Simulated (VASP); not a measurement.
# SbPd (P6_3/mmc) in VASP: relaxation of shape and atoms at fixed volume with PBEsol

Aim: the relaxation of shape and atoms at fixed volume of SbPd with PBEsol.

Program: VASP 6.6.1. These are calculated values, not measurements. Logs are shortened: lines on timing, memory, paths and dates and some standing lists are left out, and cuts for length are marked.

## Step 1: The cell of the first run

It takes space group P6_3/mmc (No. 194, hexagonal). The conventional cell has a = 4.220 Å, b = 4.220 Å, c = 5.752 Å, α = 90.00°, β = 90.00°, γ = 120.00°. Within 3.8 Å of Sb (site symmetry -6m2) lie 6 Pd at 2.83 Å and 6 Sb at 3.77 Å. Pd (site symmetry -3m) has 6 Sb at 2.83 Å and 2 Pd at 2.88 Å within 3.7 Å.

## Step 2: Relaxation of shape and atoms at fixed volume, PBEsol (22.17 Å³/atom)

Contents of INCAR:

```
SYSTEM = SbPd
ALGO     = Normal         ! electronic algorithm
EDIFF    = 1E-7           ! SCF threshold, eV
EDIFFG   = -0.01          ! ionic threshold
ENCUT    = 600            ! plane-wave cutoff, eV
GGA      = PS             ! functional
IBRION   = 2              ! ionic algorithm
ISIF     = 4              ! what is computed and relaxed
ISMEAR   = 0              ! smearing method
LASPH    = .TRUE.         ! aspherical terms in the spheres
LCHARG   = .FALSE.        ! write CHGCAR
LREAL    = .FALSE.        ! projectors in reciprocal space
LWAVE    = .FALSE.        ! write WAVECAR
NELM     = 60             ! most SCF steps
NSW      = 50             ! ionic steps
PREC     = Accurate       ! precision mode
SIGMA    = 0.1            ! smearing width, eV
```

Contents of KPOINTS:

```
k-points
0
G
  12 12 8
  0 0 0
```

Contents of POSCAR:

```
SbPd
1.0
    4.2196099772      0.0000000000      0.0000000000
   -2.1098049886      3.6542894343      0.0000000000
    0.0000000000      0.0000000000      5.7523156395
Sb Pd
2 2
Direct
    0.3333333333      0.6666666667      0.2500000000
    0.6666666667      0.3333333333      0.7500000000
    0.0000000000      0.0000000000      0.0000000000
    0.0000000000      0.0000000000      0.5000000000
```

Potentials or basis: VASP PAW PBE potentials, release 64 (Sb, Pd).

Command:

```bash
cat potpaw_PBE.64/Sb/POTCAR potpaw_PBE.64/Pd/POTCAR > POTCAR
mpirun -np 1 vasp_std > vasp.out
```

OUTCAR:

```text
SYSTEM = SbPd
   EDIFF = 1E-7
   EDIFFG = -0.01
   ENCUT = 600
   GGA = PS
   IBRION = 2
   ISIF = 4
   ISMEAR = 0
   LASPH = .TRUE.
   LREAL = .FALSE.
   NELM = 60
   NSW = 50
   PREC = Accurate

 ion  position               nearest neighbor table
   1  0.333  0.667  0.250-   3 2.83   4 2.83   3 2.83   4 2.83   3 2.83   4 2.83   2 3.77   2 3.77
                             2 3.77   2 3.77   2 3.77   2 3.77
   2  0.667  0.333  0.750-   3 2.83   4 2.83   3 2.83   4 2.83   3 2.83   4 2.83   1 3.77   1 3.77
                             1 3.77   1 3.77   1 3.77   1 3.77
   3  0.000  0.000  0.000-   1 2.83   2 2.83   1 2.83   2 2.83   2 2.83   1 2.83   4 2.88   4 2.88

   4  0.000  0.000  0.500-   1 2.83   2 2.83   1 2.83   2 2.83   2 2.83   1 2.83   3 2.88   3 2.88

  LATTYP: Found a hexagonal cell.
 ALAT       =     4.2196099772
 C/A-ratio  =     1.3632339649

  Lattice vectors:

 A1 = (   4.2196099772,   0.0000000000,   0.0000000000)
 A2 = (  -2.1098049886,   3.6542894343,   0.0000000000)
 A3 = (   0.0000000000,   0.0000000000,   5.7523156395)

Analysis of symmetry for initial positions (statically):
=====================================================================
 Subroutine PRICEL returns:
 Original cell was already a primitive cell.

 Routine SETGRP: Setting up the symmetry group for a
 hexagonal supercell.

 Subroutine GETGRP returns: Found 24 space group operations
 (whereof 12 operations were pure point group operations)
 out of a pool of 24 trial point group operations.

The static configuration has the point symmetry D_3d.
 The point group associated with its full space group is D_6h.

Analysis of symmetry for dynamics (positions and initial velocities):
=====================================================================
 Subroutine PRICEL returns:
 Original cell was already a primitive cell.

 Routine SETGRP: Setting up the symmetry group for a
 hexagonal supercell.

 Subroutine GETGRP returns: Found 24 space group operations
 (whereof 12 operations were pure point group operations)
 out of a pool of 24 trial point group operations.

The dynamic configuration has the point symmetry D_3d.
 The point group associated with its full space group is D_6h.

 Subroutine INISYM returns: Found 24 space group operations
 (whereof 12 operations are pure point group operations),
 and found     1 'primitive' translations

----------------------------------------------------------------------------------------

                                     Primitive cell

  volume of cell :      88.6988

  direct lattice vectors                    reciprocal lattice vectors
     4.219609977  0.000000000  0.000000000     0.236988728  0.136825506  0.000000000
    -2.109804989  3.654289434  0.000000000     0.000000000  0.273651011  0.000000000
     0.000000000  0.000000000  5.752315639     0.000000000  0.000000000  0.173843033

  length of vectors
     4.219609977  4.219609977  5.752315639     0.273651011  0.273651011  0.173843033

  position of ions in fractional coordinates (direct lattice)
     0.333333333  0.666666667  0.250000000
     0.666666667  0.333333333  0.750000000
     0.000000000  0.000000000  0.000000000
     0.000000000  0.000000000  0.500000000

  ion indices of the primitive-cell ions
   primitive index   ion index
                 1           1
                 2           2
                 3           3
                 4           4

----------------------------------------------------------------------------------------

 KPOINTS: k-points

Automatic generation of k-mesh.
 Grid dimensions read from file:
 generate k-points for:   12   12    8

 Generating k-lattice:

  Cartesian coordinates                     Fractional coordinates (reciprocal lattice)
     0.019749061  0.011402125  0.000000000     0.083333333  0.000000000  0.000000000
     0.000000000  0.022804251  0.000000000     0.000000000  0.083333333  0.000000000
     0.000000000  0.000000000  0.021730379     0.000000000  0.000000000  0.125000000

  Length of vectors
     0.022804251  0.022804251  0.021730379

  Shift w.r.t. Gamma in fractional coordinates (k-lattice)
     0.000000000  0.000000000  0.000000000

 Subroutine IBZKPT returns following result:
 ===========================================

 Found     95 irreducible k-points:

 Following reciprocal coordinates:
            Coordinates               Weight
  0.000000  0.000000  0.000000      1.000000
  0.083333  0.000000  0.000000      6.000000
  0.166667  0.000000  0.000000      6.000000
  0.250000 -0.000000  0.000000      6.000000
  0.333333  0.000000  0.000000      6.000000
  0.416667  0.000000  0.000000      6.000000
[... 16 lines left out ...]
  0.250000 -0.000000  0.125000     12.000000
  0.333333  0.000000  0.125000     12.000000
 [... further k-points ...]
   k-points           NKPTS =     95   k-points in BZ     NKDIM =     95   number of bands    NBANDS=     19
   number of dos      NEDOS =    301   number of ions     NIONS =      4
   total plane-waves  NPLWV =  62208
   dimension x,y,z NGX =    36 NGY =   36 NGZ =   48
   dimension x,y,z NGXF=    72 NGYF=   72 NGZF=   96
   ions per type =               2   2
   NGX,Y,Z   is equivalent  to a cutoff of  14.18, 14.18, 13.87 a.u.
   NGXF,Y,Z  is equivalent  to a cutoff of  28.37, 28.37, 27.74 a.u.
 SYSTEM =  SbPd
   PREC   = accura    normal or accurate (medium, high low for compatibility)
   ISTART =      0    job   : 0-new  1-cont  2-samecut
   ICHARG =      2    charge: 1-file 2-atom 10-const
   ISPIN  =      1    spin polarized calculation?
   LNONCOLLINEAR =      F non collinear calculations
   LSORBIT =      F    spin-orbit coupling
   LASPH  =      T    aspherical Exc in radial PAW
   ENCUT  =  600.0 eV  44.10 Ry    6.64 a.u.   8.43  8.43 11.49*2*pi/ulx,y,z
   NELM   =     60;   NELMIN=  2; NELMDL= -5     # of ELM steps
   EDIFF  = 0.1E-06   stopping-criterion for ELM
   LREAL  =      F    real-space projection
   EDIFFG = -.1E-01   stopping-criterion for IOM
   NSW    =     50    number of steps for IOM
   IBRION =      2    ionic relax: 0-MD 1-quasi-New 2-CG
   NFREE  =      1    steps in history (QN), initial steepest desc. (CG)
   ISIF   =      4    stress and relaxation
   ISYM   =      2    0-nonsym 1-usesym 2-fastsym
   POTIM  = 0.5000    time-step for ionic-motion
   TEBEG  =    0.0;   TEEND  =   0.0 temperature during run
   PSTRESS=    0.0 pullay stress
   NELECT =      30.0000    total number of electrons
   NUPDOWN=      -1.0000    fix difference up-down
   EMIN   =  10.00;   EMAX   =-10.00  energy-range for DOS
   EFERMI =   0.00;   METHOD = LEGACY
   ISMEAR =     0;   SIGMA  =   0.10  broadening in eV -4-tet -1-fermi 0-gaus
   EFERMI_NEDOS =   21; number of points for ismear=-14 and -15
   IALGO  =     38    algorithm
   IMIX   =      4    mixing-type and parameters
     AMIX     =   0.40;   BMIX     =  1.00
     AMIX_MAG =   1.60;   BMIX_MAG =  1.00
  volume/ion in A,a.u.               =      22.17       149.64
  Fermi-wavevector in a.u.,A,eV,Ry     =   1.140624  2.155467 17.701501  1.301024
  Thomas-Fermi vector in A             =   2.277326
   LORBIT       =      0    0 simple, 1 ext, 2 COOP (PROOUT), +10 PAW based schemes
   GGA     = PS    functional components
   LHFCALC =     F    Hartree Fock is set to
   AEXX    =    0.0000 exact exchange contribution
   IVDW    =     0    specifies the selected vdW correction
   LEPSILON=     F    determine dielectric tensor
   LRPA    =     F    only Hartree local field effects (RPA)
 conjugate gradient relaxation of ions
 non-spin polarized calculation
 Gauss-broadening in eV      SIGMA  =   0.10
  energy-cutoff  :      600.00
  volume of cell :       88.70
 maximum number of plane-waves:      2999
 NGX is ok and might be reduce to    36
   NGX = 17   NGY = 17   NGZ = 23

 number of electron      29.9999998 magnetization

 Free energy of the ion-electron system (eV)
  ---------------------------------------------------
  ext. energy  EPLUGINS =         0.00000000
  ---------------------------------------------------
  free energy    TOTEN  =       -22.64714874 eV

  energy without entropy =      -22.63679757  energy(sigma->0) =      -22.64197315

 E-fermi :   8.0009     XC(G=0): -10.9970

 val. band max:        8.0000215064   @ k =   0.3333   0.0000   0.0000
 cond. band min:       8.0054802167   @ k =   0.4167   0.0000   0.2500
 fundamental gap:      0.0054587103
 Fermi energy:         8.0009018381

 k-point     1 :       0.0000    0.0000    0.0000
  band No.  band energies     occupation
      1      -3.3878      2.00000
      2      -0.5072      2.00000
      3       2.5427      2.00000
      4       3.3950      2.00000
      5       3.3950      2.00000
      6       3.8718      2.00000
[... 11 lines left out ...]
     18      10.8576      0.00000
     19      11.1168      0.00000

 k-point     2 :       0.0833    0.0000    0.0000
  band No.  band energies     occupation
      1      -3.3172      2.00000
      2      -0.5420      2.00000
      3       2.6297      2.00000
      4       3.4155      2.00000
      5       3.4767      2.00000
      6       3.8617      2.00000
[... 11 lines left out ...]
     18      10.8879      0.00000
     19      11.8911      0.00000

 k-point     3 :       0.1667    0.0000    0.0000
  band No.  band energies     occupation
      1      -3.1098      2.00000
      2      -0.6370      2.00000
      3       2.8844      2.00000
      4       3.4664      2.00000
      5       3.7011      2.00000
      6       3.8142      2.00000
[... 11 lines left out ...]
     18      11.0062      0.00000
     19      12.3631      0.00000

 k-point     4 :       0.2500   -0.0000    0.0000
  band No.  band energies     occupation
      1      -2.7805      2.00000
      2      -0.7741      2.00000
      3       3.2800      2.00000
      4       3.5174      2.00000
      5       3.5948      2.00000
      6       3.9838      2.00000
[... 407 lines left out ...]
     18      10.8929      0.00000
     19      12.5065      0.00000

 k-point    23 :       0.2500   -0.0000    0.1250
  band No.  band energies     occupation
      1      -2.7234      2.00000
      2      -0.8820      2.00000
      3       3.1688      2.00000
      4       3.5624      2.00000
      5       3.6603      2.00000
      6       4.1258      2.00000
[... 11 lines left out ...]
     18      10.9855      0.00000
     19      12.4401      0.00000

 k-point    24 :       0.3333    0.0000    0.1250
  band No.  band energies     occupation
      1      -2.3115      2.00000
      2      -1.0004      2.00000
      3       3.0827      2.00000
      4       3.5342      2.00000
      5       3.5823      2.00000
      6       4.0640      2.00000
[... 11 lines left out ...]
     18      11.0590      0.00000
     19      12.2201      0.00000

 [... further k-points ...]

------------------------ aborting loop because EDIFF is reached ----------------------------------------

  FORCE on cell =-STRESS in cart. coord.  units (eV):
  Direction    XX          YY          ZZ          XY          YZ          ZX
  --------------------------------------------------------------------------------------
  -------------------------------------------------------------------------------------
  Total       -5.1331017     -5.1331017     -5.1036701      0.0000000      0.0000000     -0.0000000
  in kB      -92.7198001    -92.7198001    -92.1881746      0.0000000      0.0000000     -0.0000000
  external PRESSURE =     -92.5425916 kB  Pullay stress =       0.0000000 kB

 VOLUME and BASIS-vectors are now :
 -----------------------------------------------------------------------------
  energy-cutoff  :      600.00
  volume of cell :       88.70
      direct lattice vectors                 reciprocal lattice vectors
     4.219609977  0.000000000  0.000000000     0.236988728  0.136825506  0.000000000
    -2.109804989  3.654289434  0.000000000     0.000000000  0.273651011  0.000000000
     0.000000000  0.000000000  5.752315639     0.000000000  0.000000000  0.173843033

 POSITION                                       TOTAL-FORCE (eV/Angst)
 -----------------------------------------------------------------------------------
     -0.00000      2.43619      1.43808         0.000000     -0.000000      0.000000
      2.10980      1.21810      4.31424        -0.000000      0.000000      0.000000
      0.00000      0.00000      0.00000         0.000000     -0.000000      0.000000
      0.00000      0.00000      2.87616         0.000000     -0.000000      0.000000
 -----------------------------------------------------------------------------------
    total drift:                               -0.000000      0.000000      0.000000

  FREE ENERGIE OF THE ION-ELECTRON SYSTEM (eV)
  ---------------------------------------------------
  free  energy   TOTEN  =       -22.6471487393 eV

  energy  without entropy=      -22.6367975685  energy(sigma->0) =      -22.64197315

 reached required accuracy - stopping structural energy minimisation
```

Run time: 75 s. Hardware: 1 thread of Intel Xeon 6975P-C (Granite Rapids), shared host; peak memory 0.36 GiB.

Results:

```yaml
Free_energy: -22.6471 eV
Pressure_after_relaxing: -9.3 GPa
Band_gap_on_the_k_mesh: zero (bands 15 and 16 overlap by 3.60 eV)
```

Final structure:
```
Sb Pd
1.0
     4.21961    0.00000    0.00000
    -2.10980    3.65429    0.00000
     0.00000    0.00000    5.75232
Sb Pd
2 2
Direct
  0.33333 0.66667 0.25000
  0.66667 0.33333 0.75000
  0.00000 0.00000 0.00000
  0.00000 0.00000 0.50000
```

Levels at points of the mesh, in eV from the Fermi level:
```
           k point  band 13  band 14  band 15  band 16  band 17  band 18
(0.00, 0.00, 0.00)    -0.04     0.57     0.57     2.45     2.86     2.86
(0.50, 0.00, 0.00)    -2.00    -1.98    -1.96    -0.84     1.48     3.61
(0.00, 0.00, 0.50)    -0.57    -0.57     2.10     2.10     2.10     2.10
(0.50, 0.00, 0.50)    -2.32    -2.32     0.51     0.51     1.59     1.59
```

Caveat: the relaxation stopped at its first step, so nothing moved; the PAW data sets were made with another functional, which shifts forces and pressure a little; spin-orbit coupling is left out, which moves the levels of the heavy elements.
